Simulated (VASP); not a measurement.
# LuNi2B2C (I4/mmm) in VASP: single point with PBEsol

Aim: the single point of LuNi2B2C with PBEsol.

Program: VASP 6.6.1. These are calculated values, not measurements. Logs are shortened: lines on timing, memory, paths and dates and some standing lists are left out, and cuts for length are marked.

## Step 1: The cell of the first run

It takes space group I4/mmm (No. 139, tetragonal). Conventional cell: a = 3.466 Å, b = 3.466 Å, c = 10.546 Å, α = 90.00°, β = 90.00°, γ = 90.00°. Lu (site symmetry 4/mmm) has 4 C at 2.45 Å and 8 B at 2.87 Å and 8 Ni at 3.16 Å within 3.2 Å. Within 2.8 Å of Ni (site symmetry -4m2) lie 4 B at 2.08 Å and 4 Ni at 2.45 Å. B (site symmetry 4mm) has 1 C at 1.49 Å and 4 Ni at 2.08 Å within 2.1 Å. C (site symmetry 4/mmm) has 2 B at 1.49 Å within 2.0 Å.

## Step 2: Single point, PBEsol

Input file INCAR:

```
SYSTEM = LuNi2B2C
PREC = Accurate
ENCUT = 700
EDIFF = 1E-6
ISMEAR = 0
SIGMA = 0.1
LREAL = .FALSE.
LASPH = .TRUE.
NELM = 120
ALGO = Normal
ISIF = 2
LWAVE = .FALSE.
LCHARG = .FALSE.
GGA = PS
NBANDS = 44
GGA_COMPAT = .FALSE.
```

Input file KPOINTS:

```
Automatic mesh
0
G
  6 6 6
  0 0 0
```

Input file POSCAR:

```
LuNi2B2C
1.0
   -1.7330080000      1.7330080000      5.2731900000
    1.7330080000     -1.7330080000      5.2731900000
    1.7330080000      1.7330080000     -5.2731900000
Lu Ni B C
1 2 2 1
Direct
    0.0000000000      0.0000000000      0.0000000000
    0.7500000000      0.2500000000      0.5000000000
    0.2500000000      0.7500000000      0.5000000000
    0.3590180000      0.3590180000      0.0000000000
    0.6409820000      0.6409820000      0.0000000000
    0.5000000000      0.5000000000      0.0000000000
```

Potentials or basis: VASP PAW PBE potentials, release 64 (Lu, Ni_sv_GW, B, C).

Run with:

```bash
> cat potpaw_PBE.64/Lu/POTCAR potpaw_PBE.64/Ni_sv_GW/POTCAR potpaw_PBE.64/B/POTCAR potpaw_PBE.64/C/POTCAR > POTCAR
> mpirun -np 1 vasp_std > vasp.out
```

OUTCAR:

```text
SYSTEM = LuNi2B2C
   PREC = Accurate
   ENCUT = 700
   EDIFF = 1E-6
   ISMEAR = 0
   LREAL = .FALSE.
   LASPH = .TRUE.
   NELM = 120
   ISIF = 2
   GGA = PS

 ion  position               nearest neighbor table
   1  0.000  0.000  0.000-   6 2.45   6 2.45   6 2.45   6 2.45   5 2.87   5 2.87   4 2.87   5 2.87
                             4 2.87   5 2.87   4 2.87   4 2.87   2 3.16   2 3.16   2 3.16   3 3.16
   2  0.750  0.250  0.500-   4 2.08   5 2.08   4 2.08   5 2.08   3 2.45   3 2.45   3 2.45   3 2.45
                             1 3.16   1 3.16   1 3.16   1 3.16
   3  0.250  0.750  0.500-   4 2.08   5 2.08   4 2.08   5 2.08   2 2.45   2 2.45   2 2.45   2 2.45
                             1 3.16   1 3.16   1 3.16   1 3.16
   4  0.359  0.359  0.000-   6 1.49   3 2.08   2 2.08   3 2.08   2 2.08   1 2.87   1 2.87   1 2.87
                             1 2.87
   5  0.641  0.641  0.000-   6 1.49   2 2.08   3 2.08   2 2.08   3 2.08   1 2.87   1 2.87   1 2.87
                             1 2.87
   6  0.500  0.500  0.000-   4 1.49   5 1.49   1 2.45   1 2.45   1 2.45   1 2.45

  LATTYP: Found a body centered tetragonal cell.
 ALAT       =     3.4660160000
 C/A-ratio  =     3.0427961094

  Lattice vectors:

 A1 = (  -1.7330080000,   1.7330080000,   5.2731900000)
 A2 = (   1.7330080000,  -1.7330080000,   5.2731900000)
 A3 = (   1.7330080000,   1.7330080000,  -5.2731900000)

Analysis of symmetry for initial positions (statically):
=====================================================================
 Subroutine PRICEL returns:
 Original cell was already a primitive cell.

 Routine SETGRP: Setting up the symmetry group for a
 body centered tetragonal supercell.

 Subroutine GETGRP returns: Found 16 space group operations
 (whereof 16 operations were pure point group operations)
 out of a pool of 16 trial point group operations.

The static configuration has the point symmetry D_4h.

Analysis of symmetry for dynamics (positions and initial velocities):
=====================================================================
 Subroutine PRICEL returns:
 Original cell was already a primitive cell.

 Routine SETGRP: Setting up the symmetry group for a
 body centered tetragonal supercell.

 Subroutine GETGRP returns: Found 16 space group operations
 (whereof 16 operations were pure point group operations)
 out of a pool of 16 trial point group operations.

The dynamic configuration has the point symmetry D_4h.

 Subroutine INISYM returns: Found 16 space group operations
 (whereof 16 operations are pure point group operations),
 and found     1 'primitive' translations

----------------------------------------------------------------------------------------

                                     Primitive cell

  volume of cell :      63.3482

  direct lattice vectors                    reciprocal lattice vectors
    -1.733008000  1.733008000  5.273190000     0.000000000  0.288515691  0.094819265
     1.733008000 -1.733008000  5.273190000     0.288515691  0.000000000  0.094819265
     1.733008000  1.733008000 -5.273190000     0.288515691  0.288515691  0.000000000

  length of vectors
     5.814908962  5.814908962  5.814908962     0.303697212  0.303697212  0.408022803

  position of ions in fractional coordinates (direct lattice)
     0.000000000  0.000000000  0.000000000
     0.750000000  0.250000000  0.500000000
     0.250000000  0.750000000  0.500000000
     0.359018000  0.359018000  0.000000000
     0.640982000  0.640982000  0.000000000
     0.500000000  0.500000000  0.000000000

  ion indices of the primitive-cell ions
   primitive index   ion index
                 1           1
                 2           2
                 3           3
                 4           4
                 5           5
                 6           6

----------------------------------------------------------------------------------------

 KPOINTS: Automatic mesh

Automatic generation of k-mesh.
 Grid dimensions read from file:
 generate k-points for:    6    6    6

 Generating k-lattice:

  Cartesian coordinates                     Fractional coordinates (reciprocal lattice)
     0.000000000  0.048085948  0.015803211     0.166666667  0.000000000  0.000000000
     0.048085948  0.000000000  0.015803211     0.000000000  0.166666667  0.000000000
     0.048085948  0.048085948  0.000000000     0.000000000  0.000000000  0.166666667

  Length of vectors
     0.050616202  0.050616202  0.068003800

  Shift w.r.t. Gamma in fractional coordinates (k-lattice)
     0.000000000  0.000000000  0.000000000

 Subroutine IBZKPT returns following result:
 ===========================================

 Found     30 irreducible k-points:

 Following reciprocal coordinates:
            Coordinates               Weight
  0.000000  0.000000  0.000000      1.000000
  0.166667 -0.000000  0.000000      8.000000
  0.333333 -0.000000  0.000000      8.000000
  0.500000 -0.000000  0.000000      4.000000
  0.166667  0.166667  0.000000      8.000000
  0.333333  0.166667  0.000000     16.000000
[... 16 lines left out ...]
 -0.333333 -0.333333  0.166667      8.000000
 -0.166667 -0.333333  0.166667      8.000000
 [... further k-points ...]
   k-points           NKPTS =     30   k-points in BZ     NKDIM =     30   number of bands    NBANDS=     44
   number of dos      NEDOS =    301   number of ions     NIONS =      6
   total plane-waves  NPLWV = 125000
   dimension x,y,z NGX =    50 NGY =   50 NGZ =   50
   dimension x,y,z NGXF=   100 NGYF=  100 NGZF=  100
   ions per type =               1   2   2   1
   NGX,Y,Z   is equivalent  to a cutoff of  14.29, 14.29, 14.29 a.u.
   NGXF,Y,Z  is equivalent  to a cutoff of  28.59, 28.59, 28.59 a.u.
 SYSTEM =  LuNi2B2C
   PREC   = accura    normal or accurate (medium, high low for compatibility)
   ISTART =      0    job   : 0-new  1-cont  2-samecut
   ICHARG =      2    charge: 1-file 2-atom 10-const
   ISPIN  =      1    spin polarized calculation?
   LNONCOLLINEAR =      F non collinear calculations
   LSORBIT =      F    spin-orbit coupling
   LASPH  =      T    aspherical Exc in radial PAW
   ENCUT  =  700.0 eV  51.45 Ry    7.17 a.u.  12.54 12.54 12.54*2*pi/ulx,y,z
   NELM   =    120;   NELMIN=  2; NELMDL= -5     # of ELM steps
   EDIFF  = 0.1E-05   stopping-criterion for ELM
   LREAL  =      F    real-space projection
[... 7 lines left out ...]
   TEBEG  =    0.0;   TEEND  =   0.0 temperature during run
   PSTRESS=    0.0 pullay stress
   NELECT =      71.0000    total number of electrons
   NUPDOWN=      -1.0000    fix difference up-down
   EMIN   =  10.00;   EMAX   =-10.00  energy-range for DOS
   EFERMI =   0.00;   METHOD = LEGACY
   ISMEAR =     0;   SIGMA  =   0.10  broadening in eV -4-tet -1-fermi 0-gaus
   EFERMI_NEDOS =   21; number of points for ismear=-14 and -15
   IALGO  =     38    algorithm
   IMIX   =      4    mixing-type and parameters
     AMIX     =   0.40;   BMIX     =  1.00
     AMIX_MAG =   1.60;   BMIX_MAG =  1.00
  volume/ion in A,a.u.               =      10.56        71.25
  Fermi-wavevector in a.u.,A,eV,Ry     =   1.700524  3.213524 39.345081  2.891782
  Thomas-Fermi vector in A             =   2.780643
   LORBIT       =      0    0 simple, 1 ext, 2 COOP (PROOUT), +10 PAW based schemes
   GGA     = PS    functional components
   LHFCALC =     F    Hartree Fock is set to
   AEXX    =    0.0000 exact exchange contribution
   IVDW    =     0    specifies the selected vdW correction
   LEPSILON=     F    determine dielectric tensor
   LRPA    =     F    only Hartree local field effects (RPA)
 non-spin polarized calculation
 Gauss-broadening in eV      SIGMA  =   0.10
  energy-cutoff  :      700.00
  volume of cell :       63.35
 maximum number of plane-waves:      2703
   NGX = 25   NGY = 25   NGZ = 25

 number of electron      71.0000018 magnetization

 Free energy of the ion-electron system (eV)
  ---------------------------------------------------
  ext. energy  EPLUGINS =         0.00000000
  ---------------------------------------------------
  free energy    TOTEN  =       -46.02245488 eV

  energy without entropy =      -46.00324037  energy(sigma->0) =      -46.01284763

 E-fermi :   6.3076     XC(G=0): -12.9254

 val. band max:        6.2993187064   @ k =  -0.3333   0.3333   0.3333
 cond. band min:       6.3149317365   @ k =  -0.3333   0.3333   0.1667
 fundamental gap:      0.0156130301
 Fermi energy:         6.3075691139

 k-point     1 :       0.0000    0.0000    0.0000
  band No.  band energies     occupation
      1     -97.1267      2.00000
      2     -97.0980      2.00000
      3     -57.7384      2.00000
      4     -57.7384      2.00000
      5     -57.6179      2.00000
      6     -57.6117      2.00000
[... 36 lines left out ...]
     43      12.9717      0.00000
     44      13.1803      0.00000

 k-point     2 :       0.1667   -0.0000    0.0000
  band No.  band energies     occupation
      1     -97.1246      2.00000
      2     -97.1000      2.00000
      3     -57.7304      2.00000
      4     -57.7299      2.00000
      5     -57.6206      2.00000
      6     -57.6201      2.00000
[... 36 lines left out ...]
     43      12.3593      0.00000
     44      13.4118      0.00000

 k-point     3 :       0.3333   -0.0000    0.0000
  band No.  band energies     occupation
      1     -97.1192      2.00000
      2     -97.1051      2.00000
      3     -57.7083      2.00000
      4     -57.7067      2.00000
      5     -57.6449      2.00000
      6     -57.6433      2.00000
[... 36 lines left out ...]
     43      12.3819      0.00000
     44      13.8358      0.00000

 k-point     4 :       0.5000   -0.0000    0.0000
  band No.  band energies     occupation
      1     -97.1120      2.00000
      2     -97.1120      2.00000
      3     -57.6771      2.00000
      4     -57.6771      2.00000
      5     -57.6749      2.00000
      6     -57.6749      2.00000
[... 882 lines left out ...]
     43      12.3231      0.00000
     44      13.7092      0.00000

 k-point    23 :      -0.3333   -0.3333    0.1667
  band No.  band energies     occupation
      1     -97.1228      2.00000
      2     -97.1015      2.00000
      3     -57.7423      2.00000
      4     -57.7037      2.00000
      5     -57.6473      2.00000
      6     -57.6143      2.00000
[... 36 lines left out ...]
     43      12.4320      0.00000
     44      13.8106      0.00000

 k-point    24 :      -0.1667   -0.3333    0.1667
  band No.  band energies     occupation
      1     -97.1245      2.00000
      2     -97.1000      2.00000
      3     -57.7304      2.00000
      4     -57.7299      2.00000
      5     -57.6206      2.00000
      6     -57.6201      2.00000
[... 36 lines left out ...]
     43      12.2118      0.00000
     44      12.4843      0.00000

 [... further k-points ...]
[... 5 lines left out ...]
  --------------------------------------------------------------------------------------
  -------------------------------------------------------------------------------------
  Total       -2.5395106     -2.5395106     -1.8431921      0.0000000     -0.0000000      0.0000000
  in kB      -64.2282471    -64.2282471    -46.6172491      0.0000000     -0.0000000      0.0000000
  external PRESSURE =     -58.3579144 kB  Pullay stress =       0.0000000 kB

 VOLUME and BASIS-vectors are now :
 -----------------------------------------------------------------------------
  energy-cutoff  :      700.00
  volume of cell :       63.35
      direct lattice vectors                 reciprocal lattice vectors
    -1.733008000  1.733008000  5.273190000     0.000000000  0.288515691  0.094819265
     1.733008000 -1.733008000  5.273190000     0.288515691  0.000000000  0.094819265
     1.733008000  1.733008000 -5.273190000     0.288515691  0.288515691  0.000000000

 POSITION                                       TOTAL-FORCE (eV/Angst)
 -----------------------------------------------------------------------------------
      0.00000      0.00000      0.00000        -0.000000     -0.000000      0.000000
     -0.00000      1.73301      2.63659        -0.000000     -0.000000      0.000000
      1.73301     -0.00000      2.63659        -0.000000     -0.000000      0.000000
      0.00000      0.00000      3.78634        -0.000000     -0.000000     -0.311504
      0.00000      0.00000      6.76004         0.000000      0.000000      0.311504
      0.00000      0.00000      5.27319        -0.000000     -0.000000      0.000000
 -----------------------------------------------------------------------------------
    total drift:                               -0.000000      0.000000      0.000000

  FREE ENERGIE OF THE ION-ELECTRON SYSTEM (eV)
  ---------------------------------------------------
  free  energy   TOTEN  =       -46.0224548812 eV

  energy  without entropy=      -46.0032403706  energy(sigma->0) =      -46.01284763
```

Run time: 6.1 min. Hardware: 1 thread of Intel Xeon Platinum 8375C at 2.90GHz (Ice Lake), shared host; peak memory 0.47 GiB.

What came out:

```
Free energy            : -46.0225 eV
Pressure               : -5.8 GPa
Largest force          : 0.312 eV/Å
Band gap on the k mesh : zero (an odd number of electrons rules out a gap without spin polarisation)
```

Forces on the atoms (eV/Å):
```
Lu   0.000  0.000  0.000
Ni   0.000  0.000  0.000
Ni   0.000  0.000  0.000
B    0.000  0.000 -0.312
B    0.000  0.000  0.312
C    0.000  0.000  0.000
```

Stress tensor (GPa, compression positive):
```
-6.42  0.00  0.00
 0.00 -6.42  0.00
 0.00  0.00 -4.66
```

Levels at points of the mesh, in eV from the Fermi level:
| k point | band 32 | band 33 | band 34 | band 35 | band 36 | band 37 | band 38 | band 39 |
| --- | --- | --- | --- | --- | --- | --- | --- | --- |
| (0.00, 0.00, 0.00) | -1.17 | -1.14 | -0.67 | -0.67 | -0.50 | -0.48 | -0.20 | 4.11 |
| (0.50, 0.00, 0.00) | -2.22 | -2.13 | -2.11 | -1.87 | 0.68 | 1.37 | 2.82 | 3.72 |
| (0.50, 0.50, 0.00) | -2.08 | -1.76 | -1.51 | -1.51 | -1.11 | 0.03 | 1.82 | 3.35 |
| (0.50, 0.50, 0.50) | -1.39 | -1.39 | -1.14 | -0.48 | 0.30 | 2.50 | 2.50 | 2.53 |

Caveat: the cell stands under tension; the PAW data sets were made with another functional, which shifts forces and pressure a little; spin-orbit coupling is left out, which moves the levels of the heavy elements; an odd number of electrons without spin polarisation forces a metal; a magnetic or distorted state may lie lower.
